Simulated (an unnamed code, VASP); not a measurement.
# Cross-check of LiAu between VASP and the unnamed code

Aim: how closely do two programs agree when they are given the same cell, functional and k mesh? The cell is taken from a series of runs on this material, whose earlier steps may have relaxed, scaled, displaced or heated it; both programs get it as it stands.

Method: plane waves, with VASP 6.6.1 beside it; PBEsol, in the unnamed code.

### 1. The starting structure

The structure is cubic, space group Pm-3m (No. 221). The conventional cell has a = 3.056 Å, b = 3.056 Å, c = 3.056 Å, α = 90.00°, β = 90.00°, γ = 90.00°. Nearest to Li lie 8 Au at 2.65 Å. Nearest to Au lie 8 Li at 2.65 Å. Farther neighbours are not listed.

### 2. The unnamed code: relaxation of cell and atoms, PBEsol

The unnamed code runs on its PAW soft_1 files.

The relaxed volume is the usual yardstick between codes: in a stiff, nearly cubic crystal its relative difference is about their pressure difference at one cell divided by the bulk modulus.

input.yaml reads:

```yaml
crystal:
  lattice:
    - [3.056432467, 0.0, 0.0]
    - [0.0, 3.056432467, 0.0]
    - [0.0, 0.0, 3.056432467]
  atoms:
    - { symbol: Li, position: [0.0, 0.0, 0.0] }
    - { symbol: Au, position: [0.5, 0.5, 0.5] }
kpoints:
  mp_grid: { grid: [16, 16, 16] }
hamiltonian:
  xc: pbesol
  pseudopotentials: { kind: paw, paw: { folder: soft_1 }, xc_functional: pbe }
scf:
  occupations: { method: methfessel_paxton, width: 0.2 }
output:
  forces: true
  stress: true
  eigenvalues: true
relax:
  adjacent_minimum: "off"
  f_tol: 0.001
  max_steps: 60
  cell: { stress_tol: 0.01 }
```

Command:

```
dft run input.yaml --threads 4 --pin off --max-ram 10240MiB --backend cpu --events-out ev --progress --plain --runs-dir out
```

Numbers of over 12 decimals in the logs are rounded to 6 here.

What it wrote:

```text
Engine: dft, x86_64-unknown-linux-gnu
Pseudopotentials: kind: paw
Pseudopotential: Li, paw, valence charge 3, recommended cutoff 420 eV (normal), soft_1/Li.paw
Pseudopotential: Au, paw, valence charge 19, recommended cutoff 420 eV (normal), soft_1/Au.paw
Functional definition: PBEsol
  exchange = pbesol_x
  correlation = pbesol_c
Crystal: 2 atoms, lattice volume = 28.553 Å³
Basis set: ecut = 420 eV, 587 PW (Γ), exchange–correlation on 48×48×48 points (8 copies of the dense FFT grid, shifted against one another)
Bands: 15, of which v1, the nominal top of the filled ones, is band 11 counted from 1 (10 counted from 0)
Symmetry: 48 space group operations
Space group: Pm-3m (ITA 221), of the structure as read, at distance tolerance 3.1e-5 Å
k-points: 165 of 4096
Non-local potential: Li, projectors of the file, l = 0: 3, l = 1: 2, l = 2: 1
Non-local potential: Au, projectors of the file, l = 0: 3, l = 1: 2, l = 2: 2, l = 3: 1
PAW form: soft (Blöchl's): semilocal exchange-correlation on the pseudo side does not see the compensation charge
PAW frozen core: Au, regenerated for the run's functional, and the local potential with it (the file was generated under x = pbe(κ = 0.804, μ = 0.219515), c = pbe(β = 0.066725))
PAW one-centre angular grid: Li, 110 points (default); XC on 64 Gauss nodes
PAW one-centre angular grid: Au, 590 points (default); XC on 64 Gauss nodes
Initial density: superposition of atomic densities (chi_scale 0.1, normalization cell, long waves kept (reshape's long-wave potential 0.00 eV rms))
Initial wavefunctions: pseudopotential atomic-orbital guess
Functional: x = pbesol(κ = 0.804, μ = 0.123457), c = pbesol(β = 0.046)
SCF iter   1: F=—  HF=-13214.239855 eV  |F-HF|=—  |Δ(HF+E_count)|=         —  Δρ=1.16e-1  dr2=5.56e0  ethr=3.10e-3  ⟨swp⟩=4.6  Hψ=10921  notcnv=0
preconditioner: auto → none  [metal: Δε(μ)=0.044 eV  Ē_g=10.235 eV  σ=0.200 eV  W_gap=0.19  n_scr=6 (ndim 8)  ℏωp=24.1 eV  f_vac=0.000  D(μ)=0.56/eV (n_scr^D=0)  sad-step TF]
SCF iter   2: F=—  HF=-13213.526852 eV  |F-HF|=—  |Δ(HF+E_count)|=   7.13e-1  S|Δr|=    0.00e0  Δρ=7.62e-2  dr2=2.58e0  ethr=3.10e-3  ⟨swp⟩=2.0  Hψ=4407  notcnv=0  defer=11
SCF iter   3: F=—  HF=-13212.855217 eV  |F-HF|=—  |Δ(HF+E_count)|=   6.72e-1  S|Δr|=    0.00e0  Δρ=1.16e-2  dr2=6.98e-2  ethr=3.10e-3  ⟨swp⟩=2.6  Hψ=4251  notcnv=0  defer=11
SCF iter   4: F=—  HF=-13212.839716 eV  |F-HF|=—  |Δ(HF+E_count)|=   1.55e-2  S|Δr|=    0.00e0  Δρ=1.69e-3  dr2=8.50e-4  ethr=3.17e-4  ⟨swp⟩=1.5  Hψ=4035  notcnv=0  defer=10
SCF iter   5: F=—  HF=-13212.839561 eV  |F-HF|=—  |Δ(HF+E_count)|=   1.54e-4  S|Δr|=    0.00e0  Δρ=3.37e-4  dr2=4.93e-5  ethr=3.86e-6  ⟨swp⟩=2.3  Hψ=3426  notcnv=0  defer=10
SCF iter   6: F=—  HF=-13212.839540 eV  |F-HF|=—  |Δ(HF+E_count)|=   2.15e-5  S|Δr|=    0.00e0  Δρ=5.13e-5  dr2=1.03e-6  ethr=2.24e-7  ⟨swp⟩=2.2  Hψ=3221  notcnv=0  defer=10
SCF iter   7: F=-13212.839540 eV  HF=-13212.839540 eV  |F-HF|=3.29e-9  |Δ(HF+E_count)|=   2.67e-7  S|Δr|=    0.00e0  Δρ=3.83e-6  dr2=3.73e-9  ethr=4.55e-10  ⟨swp⟩=5.8  Hψ=10976  notcnv=0
SCF 1 converged in 7 iterations: F = -13212.839540 eV  dr2 = 3.73e-9
  greatest PAW one-centre occupation: 1.000 electrons in one spin orbital (limit 2), on the Au atom at site 1 (counted from 0), in its partial waves of l = 0
relax step   1: F+E_penalty+E_count = -13212.83953957 eV  Δ(F+E_penalty+E_count) = +0.000e0 eV  max|allowed force component| = 3.266e-29 eV/Å  Δτ_max = 0.0000 Å  P = +0.100 GPa  Ω = 28.553 Å³  (7 SCF iters, dr2 threshold 1.00e-7 eV, accepted)
[...]
relax step   2: F+E_penalty+E_count = -13212.83954387 eV  Δ(F+E_penalty+E_count) = -4.297e-6 eV  max|allowed force component| = 5.777e-30 eV/Å  Δτ_max = 0.0000 Å  P = -0.018 GPa  Ω = 28.602 Å³  energy of the carried Pulay correction = -8.363e-6 eV  (4 SCF iters, dr2 threshold 2.51e-8 eV, accepted)
[...]
relax step   3: F+E_penalty+E_count = -13212.83954557 eV  Δ(F+E_penalty+E_count) = -1.701e-6 eV  max|allowed force component| = 2.117e-29 eV/Å  Δτ_max = 0.0000 Å  P = -0.000 GPa  Ω = 28.595 Å³  energy of the carried Pulay correction = -7.091e-6 eV  (4 SCF iters, dr2 threshold 8.04e-10 eV, accepted)
[...]
relax step   4: F+E_penalty+E_count = -13212.83955148 eV  Δ(F+E_penalty+E_count) = -5.906e-6 eV  max|allowed force component| = 1.670e-29 eV/Å  Δτ_max = 0.0000 Å  P = -0.000 GPa  Ω = 28.595 Å³  stress off target by 2.95e-4 GPa  SCF on the basis re-selected at this cell (its energy is not comparable with the rows above)  (5 SCF iters)
basis re-selected at this cell: Δ(F+E_penalty+E_count) = -5.906e-6 eV, ΔP = -0.000 GPa vs the last step (what re-selecting the basis moved, of the pressure what is left beyond the Pulay correction that the steps carried, after the strain that the cell walked since its last selection, with what the two solves' SCF thresholds leave and, on support functions, any second-order correction that the steps lacked; it is no m [...]
SCF converged after 5 iterations
Stability not checked: this state was not tested for a lower state beside it, because cold or Methfessel-Paxton smearing, or corrected tetrahedra, fill the levels in a way that the test cannot read (fill_not_monotonic; see scf.lower_state_search)
Free energy (F): -13212.839551 eV
Harris-Foulkes:  -13212.839551 eV  (|F-HF|=3.64e-12)
Internal energy: -13212.838665 eV  (E = F + TS)
E sigma→0 (E₀):  -13212.839330 eV
Entropy (-TS):   -0.000887 eV (-0.443 meV/atom)
Fermi energy:    13.218616 eV
--- Per-component energies (eV) ---
  E_band       = -400.621287
  E_kinetic    = 595.964214
  E_local      = -2343.947140  (includes V_loc(G=0)·N_el)
  E_nonlocal   = 80.805149
  E_hartree    = 977.535391
  E_xc         = -223.705164
  E_vxc        = -273.518935  (∫ρ·V_xc dr)
  E_paw        = -9612.829264  (= ΣΔE_a)
  E_vpaw       = -414.997210  (= ΣTr[D̂ρ^β])
  E_aug_tail   = 0.001857  (compensation charges beyond the density's cutoff)
  E_ewald      = -2686.973234
  E_core_change = 0.309527  (= ΣΔE_core)
  E_smearing   = -0.000887  (= −TS)
  E_closure    = 0.000000  (closes the sum)
  Σ components = -13212.839551   (vs F -13212.839551, Δ=0.00e0)
--- Forces (eV/Å), atoms counted from 1 ---
  atom   1  Li    -0.00000000    -0.00000000     0.00000000
  atom   2  Au    -0.00000000     0.00000000     0.00000000
  max |Σ_I F_I| component: 3.39e-29 eV/Å
--- Stress (GPa, compression-positive) ---
       -0.000295      -0.000000       0.000000
       -0.000000      -0.000295       0.000000
        0.000000       0.000000      -0.000295
  P = ⅓ Tr σ = -0.0003 GPa (-0.003 kbar)
--- Band table (eV; the first three rows and the last of 165) ---
  k-point 0: bands = [... 7 lower, 7.6879, 10.1502, 10.1502, 10.1502, 20.3623, 20.3623, 20.3623, 26.9807]
  k-point 1: bands = [... 7 lower, 7.7291, 10.1073, 10.1073, 10.1537, 20.0072, 20.4793, 20.4793, 26.8804]
  k-point 2: bands = [... 7 lower, 7.8606, 9.9882, 9.9882, 10.1636, 19.1246, 20.8202, 20.8202, 26.6026]
  k-point 164: bands = [... 7 lower, 7.6872, 11.0217, 11.0217, 17.6871, 17.6871, 17.6871, 18.8505, 21.4444]
--- Relaxed structure (3 steps of the walk, 3 accepted, 1 SCFs on fresh bases) ---
  F+E_penalty+E_count = -13212.83955148 eV   max|allowed force component| = 1.670e-29 eV/Å   (the final SCF, on the basis selected at the relaxed cell)
  cell:  # Å, volume = 28.5946 Å³
    - [3.057934, 0, 0]
    - [0, 3.057934, 0]
    - [0, 0, 3.057934]
  atoms:
    - { symbol: Li, position: [0, 0, 0] }
    - { symbol: Au, position: [0.500000, 0.500000, 0.500000] }
```

Run time: 3.4 s. Hardware: 4 threads of Intel Xeon Platinum 8488C (Sapphire Rapids), shared host; peak memory 0.45 GiB.

### 3. VASP: relaxation of cell and atoms, PBEsol

The same cell, functional, mesh and smearing now go to VASP, with its own data sets.

Lines of VASP's logs that name or quote its potential files are left out.

INCAR reads:

```
ALGO = Normal
EDIFF = 1E-6
EDIFFG = -0.001
ENCUT = 600
GGA = PS
IBRION = 2
ISIF = 3
ISMEAR = 1
LASPH = T
LCHARG = F
LREAL = F
LWAVE = F
NELM = 60
NSW = 80
PREC = Accurate
SIGMA = 0.2
```

POSCAR reads:

```
LiAu
1.0
    3.0564324670      0.0000000000      0.0000000000
    0.0000000000      3.0564324670      0.0000000000
    0.0000000000      0.0000000000      3.0564324670
Li Au
1 1
Direct
    0.0000000000      0.0000000000      0.0000000000
    0.5000000000      0.5000000000      0.5000000000
```

KPOINTS reads:

```
k-points
0
Gamma
  16 16 16
```

The projector-augmented-wave data sets are Li_sv and Au (PBE family, release 64).

Command:

```
mpirun -np 1 vasp_std > vasp.out
```

What it wrote:

```text
[banner, memory and clock lines left out]
POSCAR found type information on POSCAR LiAu
 POSCAR found :  2 types and       2 ions
|                                                                             |
|                                                                             |
|     You enforced a specific xc type in the INCAR file but a different       |
|     [... a line on the potential file left out ...]
|     I HOPE YOU KNOW WHAT YOU ARE DOING!                                     |
|                                                                             |

 LDA part: xc-table for (Slater+PW92), standard interpolation
 POSCAR, INCAR and KPOINTS ok, starting setup
 FFT: planning ... GRIDC
 FFT: planning ... GRID_SOFT
 FFT: planning ... GRID
 WAVECAR not read
 entering main loop
N       E                     dE             d eps       ncg     rms          rms(c)
DAV:   1     0.631536558070E+02    0.63154E+02   -0.72373E+03  3646   0.139E+03
DAV:   2    -0.588571244522E+01   -0.69039E+02   -0.64669E+02  3957   0.242E+02
DAV:   3    -0.772626881312E+01   -0.18406E+01   -0.18250E+01  4748   0.357E+01
DAV:   4    -0.777662966203E+01   -0.50361E-01   -0.50314E-01  4603   0.610E+00
DAV:   5    -0.777776267728E+01   -0.11330E-02   -0.11329E-02  4876   0.774E-01    0.636E+00
DAV:   6    -0.691948850730E+01    0.85827E+00   -0.46857E+00  3951   0.175E+01    0.314E+00
DAV:   7    -0.690210511800E+01    0.17383E-01   -0.54640E-02  3978   0.243E+00    0.163E+00
DAV:   8    -0.689253740145E+01    0.95677E-02   -0.25041E-03  4677   0.460E-01    0.147E-01
DAV:   9    -0.689238223721E+01    0.15516E-03   -0.67858E-04  4700   0.211E-01    0.294E-02
DAV:  10    -0.689238291140E+01   -0.67419E-06   -0.84041E-06  5200   0.278E-02
   1 F= -.68923829E+01 E0= -.68920780E+01  d E =-.689238E+01
[...]
2 F= -.68923873E+01 E0= -.68920813E+01  d E =-.437485E-05
[...]
3 F= -.68923849E+01 E0= -.68920750E+01  d E =-.195296E-05
[...]
4 F= -.68923883E+01 E0= -.68920800E+01  d E =-.538391E-05
       N       E                     dE             d eps       ncg     rms          rms(c)
DAV:   1    -0.689239339090E+01   -0.46794E-05   -0.75362E-05  3840   0.883E-02    0.144E-02
DAV:   2    -0.689238828714E+01    0.51038E-05   -0.21705E-05  3741   0.416E-02    0.496E-03
DAV:   3    -0.689238834268E+01   -0.55537E-07   -0.10480E-07  1845   0.349E-03
   5 F= -.68923883E+01 E0= -.68920808E+01  d E =-.543128E-05
[... lines that VASP prints between these steps are left out, but for these:]
 ZBRENT: can't locate minimum, use default step
 ZBRENT: interpolating
 ZBRENT: interpolating
 reached required accuracy - stopping structural energy minimisation
```

Parts of OUTCAR (step 3):

```text
 ion  position               nearest neighbor table
   1  0.000  0.000  0.000-   2 2.65   2 2.65   2 2.65   2 2.65   2 2.65   2 2.65   2 2.65   2 2.65

   2  0.500  0.500  0.500-   1 2.65   1 2.65   1 2.65   1 2.65   1 2.65   1 2.65   1 2.65   1 2.65

----------------------------------------------------------------------------------------

  volume of cell :      28.5525

  direct lattice vectors                    reciprocal lattice vectors
     3.056432467  0.000000000  0.000000000     0.327178830  0.000000000  0.000000000
     0.000000000  3.056432467  0.000000000     0.000000000  0.327178830  0.000000000
     0.000000000  0.000000000  3.056432467     0.000000000  0.000000000  0.327178830

 Following reciprocal coordinates:
            Coordinates               Weight
  0.000000  0.000000  0.000000      1.000000
  0.062500  0.000000  0.000000      6.000000
  0.125000  0.000000  0.000000      6.000000
  0.187500  0.000000  0.000000      6.000000
  0.250000  0.000000  0.000000      6.000000
  0.312500  0.000000  0.000000      6.000000
  0.375000  0.000000  0.000000      6.000000
  0.437500  0.000000  0.000000      6.000000
  0.500000  0.000000  0.000000      3.000000
  0.062500  0.062500  0.000000     12.000000
  0.125000  0.062500  0.000000     24.000000
  0.187500  0.062500  0.000000     24.000000
  0.250000  0.062500  0.000000     24.000000
  0.312500  0.062500  0.000000     24.000000
  0.375000  0.062500  0.000000     24.000000
  0.437500  0.062500  0.000000     24.000000
  0.500000  0.062500  0.000000     12.000000
  0.125000  0.125000  0.000000     12.000000
  0.187500  0.125000  0.000000     24.000000
  0.250000  0.125000  0.000000     24.000000
  0.312500  0.125000  0.000000     24.000000
  0.375000  0.125000  0.000000     24.000000
  0.437500  0.125000  0.000000     24.000000
  0.500000  0.125000  0.000000     12.000000
 [... further k-points ...]
   k-points           NKPTS =    165   k-points in BZ     NKDIM =    165   number of bands    NBANDS=     11
[...]
band No.  band energies     occupation
      1     -38.3181      2.00000
      2      -0.1598      2.00000
      3       1.1030      2.00000
      4       2.3405      2.00000
      5       2.3405      2.00000
      6       3.3647      2.00000
      7       3.9453      2.00000
      8       6.1911      1.99855
      9      17.9752      0.00000
     10      18.0561      0.00000
     11      18.0561      0.00000

 k-point     9 :       0.5000    0.0000    0.0000
  band No.  band energies     occupation
      1     -38.3180      2.00000
      2      -0.1286      2.00000
      3       1.1147      2.00000
      4       2.3083      2.00000
      5       2.3083      2.00000
      6       3.3683      2.00000
      7       4.8506      2.00000
      8       5.1960      2.00000
      9      17.9006      0.00000
     10      19.0122      0.00000
     11      19.0122      0.00000

 k-point    10 :       0.0625    0.0625    0.0000
  band No.  band energies     occupation
      1     -38.3265      2.00000
      2      -1.2745      2.00000
      3       0.8580      2.00000
      4       0.8871      2.00000
      5       3.1897      2.00000
      6       3.2273      2.00000
      7       3.2466      2.00000
      8      13.1288      0.00000
      9      13.3919      0.00000
     10      13.7349      0.00000
     11      20.1690      0.00000

 k-point    11 :       0.1250    0.0625    0.0000
  band No.  band energies     occupation
      1     -38.3255      2.00000
      2      -1.0994      2.00000
      3       0.8950      2.00000
      4       1.0104      2.00000
      5       3.0697      2.00000
      6       3.1168      2.00000
      7       3.2500      2.00000
      8      12.3246      0.00000
      9      13.6321      0.00000
     10      14.0727      0.00000
     11      19.9729      0.00000

 [... further k-points ...]

------------------------ aborting loop because EDIFF is reached ----------------------------------------

  FORCE on cell =-STRESS in cart. coord.  units (eV):
  Direction    XX          YY          ZZ          XY          YZ          ZX
  --------------------------------------------------------------------------------------
  augment    83.44075    83.44075    83.44075    -0.00000     0.00000     0.00000
  -------------------------------------------------------------------------------------
  Total        0.0005247      0.0005247      0.0005247      0.0000000      0.0000000     -0.0000000
  in kB        0.0294158      0.0294158      0.0294158      0.0000000      0.0000000     -0.0000000
  external PRESSURE =       0.0294158 kB  Pullay stress =       0.0000000 kB

 VOLUME and BASIS-vectors are now :
 -----------------------------------------------------------------------------
  energy-cutoff  :      600.00
  volume of cell :       28.58
      direct lattice vectors                 reciprocal lattice vectors
     3.057309336 -0.000000000  0.000000000     0.327084992  0.000000000  0.000000000
    -0.000000000  3.057309336  0.000000000     0.000000000  0.327084992 -0.000000000
    -0.000000000  0.000000000  3.057309336    -0.000000000 -0.000000000  0.327084992

 POSITION                                       TOTAL-FORCE (eV/Angst)
 -----------------------------------------------------------------------------------
      0.00000      0.00000      0.00000        -0.000000     -0.000000      0.000000
      1.52865      1.52865      1.52865         0.000000      0.000000      0.000000
 -----------------------------------------------------------------------------------
    total drift:                                0.000000     -0.000000     -0.000000

  FREE ENERGIE OF THE ION-ELECTRON SYSTEM (eV)
  ---------------------------------------------------
  free  energy   TOTEN  =        -6.8923883427 eV

  energy  without entropy=       -6.8914657249  energy(sigma->0) =       -6.89208080

 reached required accuracy - stopping structural energy minimisation

[... 13 further parts left out ...]
```

CONTCAR:

```
LiAu
   1.00000000000000
     3.0573093357948866   -0.0000000000000000    0.0000000000000000
    -0.0000000000000000    3.0573093357948866    0.0000000000000000
    -0.0000000000000000    0.0000000000000000    3.0573093357948866
  Li              Au
     1     1
Direct
     0.0000000000000000    0.0000000000000000    0.0000000000000000
     0.5000000000000000    0.5000000000000000    0.5000000000000000
```

### 4. Differences

Known differences besides the potentials themselves: the data sets hold 22 valence electrons in the unnamed code (on its PAW soft_1 files) and 14 in VASP; the cutoff is 420 eV in the unnamed code and 600 eV in VASP; the unnamed code makes its cores anew for this functional, VASP keeps those of its PBE data sets; the unnamed code adds a Pulay correction to the stress that steers its cell, VASP none. Total energies have different zeros and are not compared.

The two programs side by side:

| quantity | unnamed code | VASP | difference |
| --- | --- | --- | --- |
| volume (Å³) | 28.59 | 28.58 | +0.06 % |
| edge a after relaxation, in the typed setting (Å) | 3.058 | 3.057 | +0.02 % |

### 5. What came out

- difference in volume (relaxation of cell and atoms, PBEsol): 0.061 %

What this shows: The difference in volume is 0.061 % (relaxation of cell and atoms, PBEsol), within the 1.2 % picked in this series as the mark of a large difference, as far as the stopping tolerances let one tell. The data sets hold unlike numbers of valence electrons (22 in the unnamed code and 14 in VASP), so part of the differences may come from the potentials. How closely two codes agree says nothing of how well the functional describes the real material.

[Lines on the potential files, build, host, timing and source positions are cut from VASP's logs without a mark.]

[Logs are printed without paths, hosts, clocks, repeated set-up lines and the standing remarks that a program may print on its own settings, such as how far it seeks lower states.]

[Hosts, paths, dates, database ids (printed as entryN), source tags and the programs' standing remarks are cut or masked in the printed files.]

[VASP runs that did not converge can be left out without a line of their own.]
